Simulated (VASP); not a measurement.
# MgSi32 (a cell with a defect) in VASP: a series of runs

MgSi32 (a cell with a defect) is run at these levels: r2SCAN, PBE; tasks: single point.

Program: VASP 6.6.1. These are calculated values, not measurements. Logs are shortened: lines on timing, memory, paths and dates and some standing lists are left out, and cuts for length are marked.

### 1 The cell of the first run

The cell holds a defect, 33 atoms: a = 9.474 Å, b = 9.474 Å, c = 9.474 Å, α = 109.47°, β = 109.47°, γ = 109.47°.

### 2 Single point, r2SCAN

POSCAR

```
MgSi32
1.0
   -5.4697269702      5.4697269702      5.4697269702
    5.4697269702     -5.4697269702      5.4697269702
    5.4697269702      5.4697269702     -5.4697269702
Si Mg
32 1
Direct
    0.0013747349     -0.0000390379      0.2470692012
   -0.0019440114      0.2467958299     -0.0032483686
   -0.0019784057      0.4981950181      0.7452365843
    0.0013677742      0.7485941871      0.4984502000
    0.2483438812     -0.0000808080      0.0000365552
    0.2527977413      0.2512713111      0.7497825532
    0.2484036121      0.5015219735      0.4984215776
    0.2354241346      0.7356465828      0.2340920164
    0.4996599369     -0.0002230293      0.7623890839
    0.4996221916      0.2637815143      0.4982691925
    0.4997881706      0.5015969902      0.2470285611
    0.4997618944      0.7484931538      0.0001017372
    0.7635827623     -0.0002038732      0.4983537046
    0.7511741983      0.2513706238      0.2516191429
    0.7465938240      0.4981230073     -0.0033621618
    0.7511209332      0.7529807818      0.7498269471
    0.0144534727     -0.0000120462      0.4985218075
   -0.0002698785      0.2499255266      0.2484473605
   -0.0152124450      0.4849473505     -0.0165249913
   -0.0002569817      0.7499022629      0.7484144955
    0.2492160364     -0.0000858393      0.2479459742
    0.2498016823      0.2499679899     -0.0015380914
    0.2497439201      0.4999172239      0.7484316407
    0.2492040476      0.7494031724      0.4984117681
    0.4998173445     -0.0000357224      0.0130919209
    0.4996281288      0.2502093767      0.7486758889
    0.4998023782      0.5146289113      0.4984776485
    0.4997110122      0.7494667606      0.2480161116
    0.7501734221     -0.0001121871      0.7488797744
    0.7500860093      0.2502585225      0.4984778968
    0.7497558163      0.4999301818      0.2484128720
    0.7497818772      0.7499090579     -0.0015300030
    0.4994062214     -0.0003811162      0.4982846007
```

INCAR.step1

```
SYSTEM = MgSi32
  ALGO = Normal
  EDIFF = 1E-5
  ENCUT = 580
  GGA = PE
  GGA_COMPAT = .FALSE.
  ISMEAR = -1
  LASPH = .TRUE.
  LCHARG = .FALSE.
  LREAL = Auto
  LWAVE = .TRUE.
  NBANDS = 87
  NELM = 120
  PREC = Accurate
  SIGMA = 0.01
```

INCAR.step2

```
SYSTEM = MgSi32
  ALGO = Normal
  EDIFF = 1E-6
  ENCUT = 580
  GGA_COMPAT = .FALSE.
  ISIF = 2
  ISMEAR = -1
  ISTART = 1
  LASPH = .TRUE.
  LCHARG = .FALSE.
  LMIXTAU = .TRUE.
  LREAL = Auto
  LWAVE = .FALSE.
  METAGGA = R2SCAN
  NBANDS = 87
  NELM = 120
  PREC = Accurate
  SIGMA = 0.01
```

KPOINTS

```
Automatic mesh
0
Gamma
  1 1 1
  0.25 0.25 0.25
```

Potentials or basis: VASP PAW PBE potentials, release 64 (Si, Mg).

Run with:

```bash
$ cat potpaw_PBE.64/Si/POTCAR potpaw_PBE.64/Mg/POTCAR > POTCAR
$ cp INCAR.step1 INCAR
$ mpirun -np 1 vasp_std > vasp.out
$ cp INCAR.step2 INCAR
$ mpirun -np 1 vasp_std > vasp.out
```

OUTCAR:

```text
SYSTEM = MgSi32
   EDIFF = 1E-6
   ENCUT = 580
   ISIF = 2
   ISMEAR = -1
   ISTART = 1
   LASPH = .TRUE.
   LREAL = Auto
   METAGGA = R2SCAN
   NELM = 120
   PREC = Accurate

 ion  position               nearest neighbor table
   1  0.001  1.000  0.247-  17 2.34  21 2.35  18 2.37  32 2.37
   2  0.998  0.247  0.997-  19 2.34  29 2.35  18 2.37  22 2.37
   3  0.998  0.498  0.745-  19 2.34  30 2.35  20 2.37  23 2.37
   4  0.001  0.749  0.498-  17 2.34  24 2.35  20 2.37  31 2.37
   5  0.248  1.000  0.000-  25 2.34  21 2.35  20 2.37  22 2.37
   6  0.253  0.251  0.750-  17 2.34  26 2.35  22 2.37  23 2.37
   7  0.248  0.502  0.498-  27 2.34  24 2.35  18 2.37  23 2.37
   8  0.235  0.736  0.234-  19 2.37  28 2.42  21 2.42  24 2.42  33 2.50
   9  0.500  1.000  0.762-  25 2.37  24 2.42  29 2.42  26 2.42  33 2.50
  10  0.500  0.264  0.498-  27 2.38  21 2.42  30 2.42  26 2.42  33 2.50
  11  0.500  0.502  0.247-  27 2.34  28 2.35  22 2.37  31 2.37
  12  0.500  0.748  0.000-  25 2.34  28 2.35  23 2.37  32 2.37
  13  0.764  1.000  0.498-  17 2.38  28 2.42  30 2.42  29 2.42  33 2.50
  14  0.751  0.251  0.252-  25 2.34  30 2.35  18 2.37  31 2.37
  15  0.747  0.498  0.997-  19 2.34  26 2.35  32 2.37  31 2.37
  16  0.751  0.753  0.750-  27 2.34  29 2.35  32 2.37  20 2.37
  17  0.014  1.000  0.499-   6 2.34   4 2.34   1 2.34  13 2.38
  18  1.000  0.250  0.248-   1 2.37   7 2.37   2 2.37  14 2.37
  19  0.985  0.485  0.983-  15 2.34   2 2.34   3 2.34   8 2.37
  20  1.000  0.750  0.748-   4 2.37   3 2.37   5 2.37  16 2.37
  21  0.249  1.000  0.248-   1 2.35   5 2.35  10 2.42   8 2.42  33 2.74
  22  0.250  0.250  0.998-  11 2.37   5 2.37   6 2.37   2 2.37
  23  0.250  0.500  0.748-   3 2.37  12 2.37   7 2.37   6 2.37
  24  0.249  0.749  0.498-   4 2.35   7 2.35   9 2.42   8 2.42  33 2.74
  25  0.500  1.000  0.013-  14 2.34   5 2.34  12 2.34   9 2.37
  26  0.500  0.250  0.749-   6 2.35  15 2.35  10 2.42   9 2.42  33 2.74
  27  0.500  0.515  0.498-  16 2.34   7 2.34  11 2.34  10 2.38
  28  0.500  0.749  0.248-  11 2.35  12 2.35  13 2.42   8 2.42  33 2.74
  29  0.750  1.000  0.749-  16 2.35   2 2.35  13 2.42   9 2.42  33 2.74
  30  0.750  0.250  0.498-   3 2.35  14 2.35  10 2.42  13 2.42  33 2.74
  31  0.750  0.500  0.248-  11 2.37  14 2.37   4 2.37  15 2.37
  32  0.750  0.750  0.998-   1 2.37  12 2.37  16 2.37  15 2.37
  33  0.499  1.000  0.498-   9 2.50   8 2.50  13 2.50  10 2.50  24 2.74  28 2.74  26 2.74  21 2.74
                            29 2.74  30 2.74

  LATTYP: Found a body centered cubic cell.
 ALAT       =    10.9394539404

  Lattice vectors:

 A1 = (  -5.4697269702,   5.4697269702,   5.4697269702)
 A2 = (   5.4697269702,  -5.4697269702,   5.4697269702)
 A3 = (   5.4697269702,   5.4697269702,  -5.4697269702)

Analysis of symmetry for initial positions (statically):
=====================================================================
 Subroutine PRICEL returns:
 Original cell was already a primitive cell.

 Routine SETGRP: Setting up the symmetry group for a
 body centered cubic supercell.

 Subroutine GETGRP returns: Found  1 space group operations
 (whereof  1 operations were pure point group operations)
 out of a pool of 48 trial point group operations.

The static configuration has the point symmetry C_1 .

Analysis of symmetry for dynamics (positions and initial velocities):
=====================================================================
 Subroutine PRICEL returns:
 Original cell was already a primitive cell.

 Routine SETGRP: Setting up the symmetry group for a
 body centered cubic supercell.

 Subroutine GETGRP returns: Found  1 space group operations
 (whereof  1 operations were pure point group operations)
 out of a pool of 48 trial point group operations.

The dynamic configuration has the point symmetry C_1 .

 Subroutine INISYM returns: Found  1 space group operations
 (whereof  1 operations are pure point group operations),
 and found     1 'primitive' translations

----------------------------------------------------------------------------------------

                                     Primitive cell

  volume of cell :     654.5713

  direct lattice vectors                    reciprocal lattice vectors
    -5.469726970  5.469726970  5.469726970     0.000000000  0.091412241  0.091412241
     5.469726970 -5.469726970  5.469726970     0.091412241  0.000000000  0.091412241
     5.469726970  5.469726970 -5.469726970     0.091412241  0.091412241  0.000000000

  length of vectors
     9.473845016  9.473845016  9.473845016     0.129276431  0.129276431  0.129276431

  position of ions in fractional coordinates (direct lattice)
     0.001374735  0.999960962  0.247069201
     0.998055989  0.246795830  0.996751631
     0.998021594  0.498195018  0.745236584
     0.001367774  0.748594187  0.498450200
     0.248343881  0.999919192  0.000036555
     0.252797741  0.251271311  0.749782553
[... 25 lines left out ...]
     0.749781877  0.749909058  0.998469997
     0.499406221  0.999618884  0.498284601

  ion indices of the primitive-cell ions
   primitive index   ion index
                 1           1
                 2           2
                 3           3
                 4           4
                 5           5
                 6           6
[... 25 lines left out ...]
                32          32
                33          33

----------------------------------------------------------------------------------------

 KPOINTS: Automatic mesh

Automatic generation of k-mesh.
 Grid dimensions read from file:
 generate k-points for:    1    1    1

 Generating k-lattice:

  Cartesian coordinates                     Fractional coordinates (reciprocal lattice)
     0.000000000  0.091412241  0.091412241     1.000000000  0.000000000  0.000000000
     0.091412241  0.000000000  0.091412241     0.000000000  1.000000000  0.000000000
     0.091412241  0.091412241  0.000000000     0.000000000  0.000000000  1.000000000

  Length of vectors
     0.129276431  0.129276431  0.129276431

  Shift w.r.t. Gamma in fractional coordinates (k-lattice)
     0.250000000  0.250000000  0.250000000

 Subroutine IBZKPT returns following result:
 ===========================================

 Found      1 irreducible k-points:

 Following reciprocal coordinates:
            Coordinates               Weight
  0.250000  0.250000  0.250000      2.000000
   k-points           NKPTS =      1   k-points in BZ     NKDIM =      1   number of bands    NBANDS=     87
   number of dos      NEDOS =    301   number of ions     NIONS =     33
   total plane-waves  NPLWV = 512000
   dimension x,y,z NGX =    80 NGY =   80 NGZ =   80
   dimension x,y,z NGXF=   160 NGYF=  160 NGZF=  160
   ions per type =              32   1
   NGX,Y,Z   is equivalent  to a cutoff of  14.04, 14.04, 14.04 a.u.
   NGXF,Y,Z  is equivalent  to a cutoff of  28.08, 28.08, 28.08 a.u.
 SYSTEM =  MgSi32
   PREC   = accura    normal or accurate (medium, high low for compatibility)
   ISTART =      1    job   : 0-new  1-cont  2-samecut
   ICHARG =      0    charge: 1-file 2-atom 10-const
   ISPIN  =      1    spin polarized calculation?
   LNONCOLLINEAR =      F non collinear calculations
   LSORBIT =      F    spin-orbit coupling
   LASPH  =      T    aspherical Exc in radial PAW
   ENCUT  =  580.0 eV  42.63 Ry    6.53 a.u.  18.60 18.60 18.60*2*pi/ulx,y,z
   NELM   =    120;   NELMIN=  2; NELMDL=  0     # of ELM steps
   EDIFF  = 0.1E-05   stopping-criterion for ELM
   LREAL  =      T    real-space projection
   EDIFFG = 0.1E-04   stopping-criterion for IOM
   NSW    =      0    number of steps for IOM
   IBRION =     -1    ionic relax: 0-MD 1-quasi-New 2-CG
   NFREE  =      0    steps in history (QN), initial steepest desc. (CG)
   ISIF   =      2    stress and relaxation
   ISYM   =      2    0-nonsym 1-usesym 2-fastsym
   POTIM  = 0.5000    time-step for ionic-motion
   TEBEG  =    0.0;   TEEND  =   0.0 temperature during run
   PSTRESS=    0.0 pullay stress
   NELECT =     130.0000    total number of electrons
   NUPDOWN=      -1.0000    fix difference up-down
   EMIN   =  10.00;   EMAX   =-10.00  energy-range for DOS
   EFERMI =   0.00;   METHOD = LEGACY
   ISMEAR =    -1;   SIGMA  =   0.01  broadening in eV -4-tet -1-fermi 0-gaus
   EFERMI_NEDOS =   21; number of points for ismear=-14 and -15
   IALGO  =     38    algorithm
   IMIX   =      4    mixing-type and parameters
     AMIX     =   0.40;   BMIX     =  1.00
     AMIX_MAG =   1.60;   BMIX_MAG =  1.00
  volume/ion in A,a.u.               =      19.84       133.86
  Fermi-wavevector in a.u.,A,eV,Ry     =   0.955147  1.804966 12.412679  0.912306
  Thomas-Fermi vector in A             =   2.083958
   LORBIT       =      0    0 simple, 1 ext, 2 COOP (PROOUT), +10 PAW based schemes
   METAGGA = R2SCAN    functional components
   LHFCALC =     F    Hartree Fock is set to
   AEXX    =    0.0000 exact exchange contribution
   IVDW    =     0    specifies the selected vdW correction
   LEPSILON=     F    determine dielectric tensor
   LRPA    =     F    only Hartree local field effects (RPA)
 non-spin polarized calculation
  energy-cutoff  :      580.00
  volume of cell :      654.57
 maximum number of plane-waves:     20736
 NGX is ok and might be reduce to    80
   NGX = 37   NGY = 37   NGZ = 37

 number of electron     129.9999999 magnetization

 Free energy of the ion-electron system (eV)
  ---------------------------------------------------
  ext. energy  EPLUGINS =         0.00000000
  ---------------------------------------------------
  free energy    TOTEN  =      -279.44839287 eV

  energy without entropy =     -279.44839248  energy(sigma->0) =     -279.44839268

 E-fermi :   7.0640     XC(G=0):  -9.8706

 val. band max:        6.9211576982   @ k =   0.2500   0.2500   0.2500
 cond. band min:       7.2170727403   @ k =   0.2500   0.2500   0.2500
 fundamental gap:      0.2959150420
 Fermi energy:         7.0639547198

 k-point     1 :       0.2500    0.2500    0.2500
  band No.  band energies     occupation
      1      -6.0962      2.00000
      2      -5.8769      2.00000
      3      -5.8767      2.00000
      4      -5.8764      2.00000
      5      -4.0450      2.00000
      6      -4.0212      2.00000
[... 69 lines left out ...]
     76       7.4665      0.00000
     77       7.8509      0.00000
 [bands above 77 left out]

------------------------ aborting loop because EDIFF is reached ----------------------------------------

  FORCE on cell =-STRESS in cart. coord.  units (eV):
  Direction    XX          YY          ZZ          XY          YZ          ZX
  --------------------------------------------------------------------------------------
  -------------------------------------------------------------------------------------
  Total        3.1618104      3.1406844      3.1713456      0.0027906      0.0699663      0.0653805
  in kB        7.7390825      7.6873729      7.7624215      0.0068305      0.1712548      0.1600301
  external PRESSURE =       7.7296256 kB  Pullay stress =       0.0000000 kB

 VOLUME and BASIS-vectors are now :
 -----------------------------------------------------------------------------
  energy-cutoff  :      580.00
  volume of cell :      654.57
      direct lattice vectors                 reciprocal lattice vectors
    -5.469726970  5.469726970  5.469726970     0.000000000  0.091412241  0.091412241
     5.469726970 -5.469726970  5.469726970     0.091412241  0.000000000  0.091412241
     5.469726970  5.469726970 -5.469726970     0.091412241  0.091412241  0.000000000

 POSITION                                       TOTAL-FORCE (eV/Angst)
 -----------------------------------------------------------------------------------
      6.81340     -4.11059      4.12563         0.002491      0.019699     -0.006825
      1.34277      9.56115      1.35704         0.003124     -0.016178      0.003299
      1.34233      6.81016      4.10766         0.006527      0.005918     -0.017924
      6.81351     -1.36074      1.37570        -0.000547     -0.001367      0.016911
      4.11111     -4.11071      6.82746        -0.002909      0.018991      0.003619
      4.09276      4.10946     -1.34399        -0.012037     -0.000242     -0.001472
[... 25 lines left out ...]
      5.46205      5.46066      2.74154        -0.000989     -0.001603     -0.001700
      5.46151     -0.01055      5.47378         0.003611      0.004476      0.002712
 -----------------------------------------------------------------------------------
    total drift:                               -0.009631     -0.020289      0.009945

  FREE ENERGIE OF THE ION-ELECTRON SYSTEM (eV)
  ---------------------------------------------------
  free  energy   TOTEN  =      -279.4483928748 eV

  energy  without entropy=     -279.4483924768  energy(sigma->0) =     -279.44839268
```

Run time: 6.4 min. Hardware: 1 thread of AMD EPYC 9R45 (Zen 5), shared host; peak memory 1 GiB.

Results:

* Free energy: -279.4484 eV
* Pressure: 0.8 GPa
* Largest force: 0.117 eV/Å

Forces in eV/Å, atoms in the order of the input:
```
Si   0.002  0.020 -0.007
Si   0.003 -0.016  0.003
Si   0.007  0.006 -0.018
Si  -0.001 -0.001  0.017
Si  -0.003  0.019  0.004
Si  -0.012  0.000 -0.001
Si   0.002  0.002  0.018
Si   0.069  0.069  0.064
Si  -0.060 -0.064  0.069
Si  -0.060  0.065 -0.061
Si   0.019  0.005 -0.008
Si   0.019 -0.005  0.005
Si   0.066 -0.060 -0.059
Si  -0.005 -0.005 -0.017
Si  -0.014  0.003 -0.001
Si  -0.002 -0.012 -0.004
Si  -0.007 -0.005  0.001
Si   0.000 -0.001  0.001
Si  -0.003 -0.002  0.003
Si   0.001 -0.003 -0.002
Si  -0.009 -0.028 -0.001
Si  -0.001 -0.003 -0.003
Si  -0.002  0.000 -0.001
Si  -0.008 -0.003 -0.029
Si   0.005  0.006 -0.009
Si   0.035  0.004 -0.002
Si  -0.003 -0.005  0.002
Si  -0.032 -0.007 -0.001
Si  -0.003  0.025 -0.001
Si  -0.006 -0.005  0.032
Si  -0.001 -0.001  0.001
Si  -0.001 -0.002 -0.002
Mg   0.004  0.004  0.003
```

Levels at points of the mesh, in eV from the Fermi level:
| k point | band 63 | band 64 | band 65 | band 66 | band 67 | band 68 |
| --- | --- | --- | --- | --- | --- | --- |
| (0.25, 0.25, 0.25) | -2.14 | -2.14 | -0.14 | 0.15 | 0.15 | 0.15 |

Caveat: the k points lie up to 0.81 Å⁻¹ apart; the PAW data sets were made with another functional, which shifts forces and pressure a little.

### 3 Single point, r2SCAN

POSCAR

```
MgSi32
1.0
   -5.4697269702      5.4697269702      5.4697269702
    5.4697269702     -5.4697269702      5.4697269702
    5.4697269702      5.4697269702     -5.4697269702
Si Mg
32 1
Direct
   -0.0003185063      0.0005407476      0.2487768753
    0.0028820952      0.2505359708      0.0021055046
    0.0031361135      0.5022261124      0.7504749860
   -0.0003087936      0.7489937938      0.5005628192
    0.2495561978      0.0005408819     -0.0011913626
    0.2514374667      0.2522949567      0.7523285603
    0.2495596262      0.4988491392      0.5003436173
    0.2371630321      0.7364694336      0.2362745906
    0.5013927461      0.0004927947      0.7647728296
    0.5013482363      0.2648724138      0.5005059514
    0.5013358603      0.4989581990      0.2487489504
    0.5013330606      0.7489559460     -0.0011963694
    0.7652666943      0.0004891933      0.5002505409
    0.7530936063      0.2524346892      0.2507156381
    0.7512767919      0.5021823112      0.0021570957
    0.7530392434      0.7506152928      0.7522277088
    0.0120985117      0.0007040195      0.5005607865
    0.0012168072      0.2504979292      0.2504224194
   -0.0094057416      0.4898765408     -0.0102661494
    0.0013171710      0.7504794091      0.7504939343
    0.2475226172      0.0006988957      0.2466397435
    0.2512690852      0.2505748536      0.0005772788
    0.2514792819      0.5005861608      0.7504739943
    0.2473576378      0.7466675586      0.5004699261
    0.5013910285      0.0007502220      0.0114300622
    0.5013261816      0.2544519761      0.7544102844
    0.5013542476      0.5114574444      0.5004502733
    0.5011707037      0.7466587739      0.2464832384
    0.7552616523      0.0005545352      0.7542493164
    0.7552489917      0.2544949946      0.5006046507
    0.7513886553      0.5006893483      0.2505552714
    0.7512913938      0.7505396993      0.0005345141
    0.5011663981      0.0006648587      0.5007606589
```

INCAR.step1

```
SYSTEM = MgSi32
PREC = Accurate
ENCUT = 580
ISMEAR = -1
SIGMA = 0.01
LREAL = Auto
LASPH = .True.
NELM = 120
NELECT = 128.0
NBANDS = 87
GGA = PE
ALGO = Normal
EDIFF = 1E-5
LWAVE = .True.
LCHARG = .False.
GGA_COMPAT = .False.
```

INCAR.step2

```
SYSTEM = MgSi32
PREC = Accurate
ENCUT = 580
EDIFF = 1E-6
ISMEAR = -1
SIGMA = 0.01
LREAL = Auto
LASPH = .True.
NELM = 120
ALGO = Normal
ISIF = 2
LWAVE = .False.
LCHARG = .False.
METAGGA = R2SCAN
LMIXTAU = .True.
NELECT = 128.0
NBANDS = 87
ISTART = 1
GGA_COMPAT = .False.
```

KPOINTS is that of step 2.

Potentials or basis: VASP PAW PBE potentials, release 64 (Si, Mg).

Run with:

```bash
$ cat potpaw_PBE.64/Si/POTCAR potpaw_PBE.64/Mg/POTCAR > POTCAR
$ cp INCAR.step1 INCAR
$ mpirun -np 1 vasp_std > vasp.out
$ cp INCAR.step2 INCAR
$ mpirun -np 1 vasp_std > vasp.out
```

Wall time 6.7 min (1 thread of AMD EPYC 9R45 (Zen 5), shared host); peak memory 1 GiB.

The run converged. Its results:

| Quantity | Value |
| --- | --- |
| Free energy | -293.3499 eV |
| Largest force | 0.061 eV/Å |

Forces in eV/Å, atoms in the order of the input:
```
Si  -0.001  0.009  0.005
Si  -0.007 -0.007 -0.003
Si  -0.005 -0.005 -0.014
Si  -0.004  0.004  0.008
Si   0.006  0.010 -0.002
Si  -0.006  0.000  0.007
Si   0.009 -0.003  0.009
Si   0.027  0.025  0.019
Si  -0.018 -0.025  0.023
Si  -0.022  0.026 -0.022
Si   0.009 -0.004  0.006
Si   0.011  0.009 -0.005
Si   0.022 -0.014 -0.019
Si   0.001  0.005 -0.012
Si  -0.005 -0.008 -0.001
Si   0.005 -0.009  0.008
Si   0.031 -0.035 -0.035
Si   0.000  0.001  0.001
Si   0.031  0.032  0.031
Si   0.003 -0.004  0.003
Si  -0.001 -0.029 -0.003
Si  -0.002 -0.002  0.002
Si   0.001 -0.005 -0.004
Si  -0.002  0.006 -0.027
Si  -0.037 -0.033  0.032
Si   0.029  0.003  0.000
Si  -0.032  0.036 -0.037
Si  -0.031  0.003  0.002
Si   0.003  0.030 -0.007
Si   0.002 -0.007  0.029
Si   0.000  0.000 -0.003
Si  -0.002 -0.001  0.004
Mg  -0.014 -0.010  0.003
```

Levels at points of the mesh, in eV from the Fermi level:
| k point | band 60 | band 61 | band 62 | band 63 | band 64 | band 65 | band 66 | band 67 | band 68 | band 69 |
| --- | --- | --- | --- | --- | --- | --- | --- | --- | --- | --- |
| (0.25, 0.25, 0.25) | -0.37 | -0.37 | -0.28 | -0.28 | -0.28 | 1.71 | 2.00 | 2.00 | 2.00 | 2.12 |

Caveat: the k points lie up to 0.81 Å⁻¹ apart; the cell carries a net charge on a neutralising background, which shifts energy and pressure; the cell is charged against a uniform background, so pressure and absolute levels hang on convention; the PAW data sets were made with another functional, which shifts forces and pressure a little.

(Part 1 of 2 ends here.)
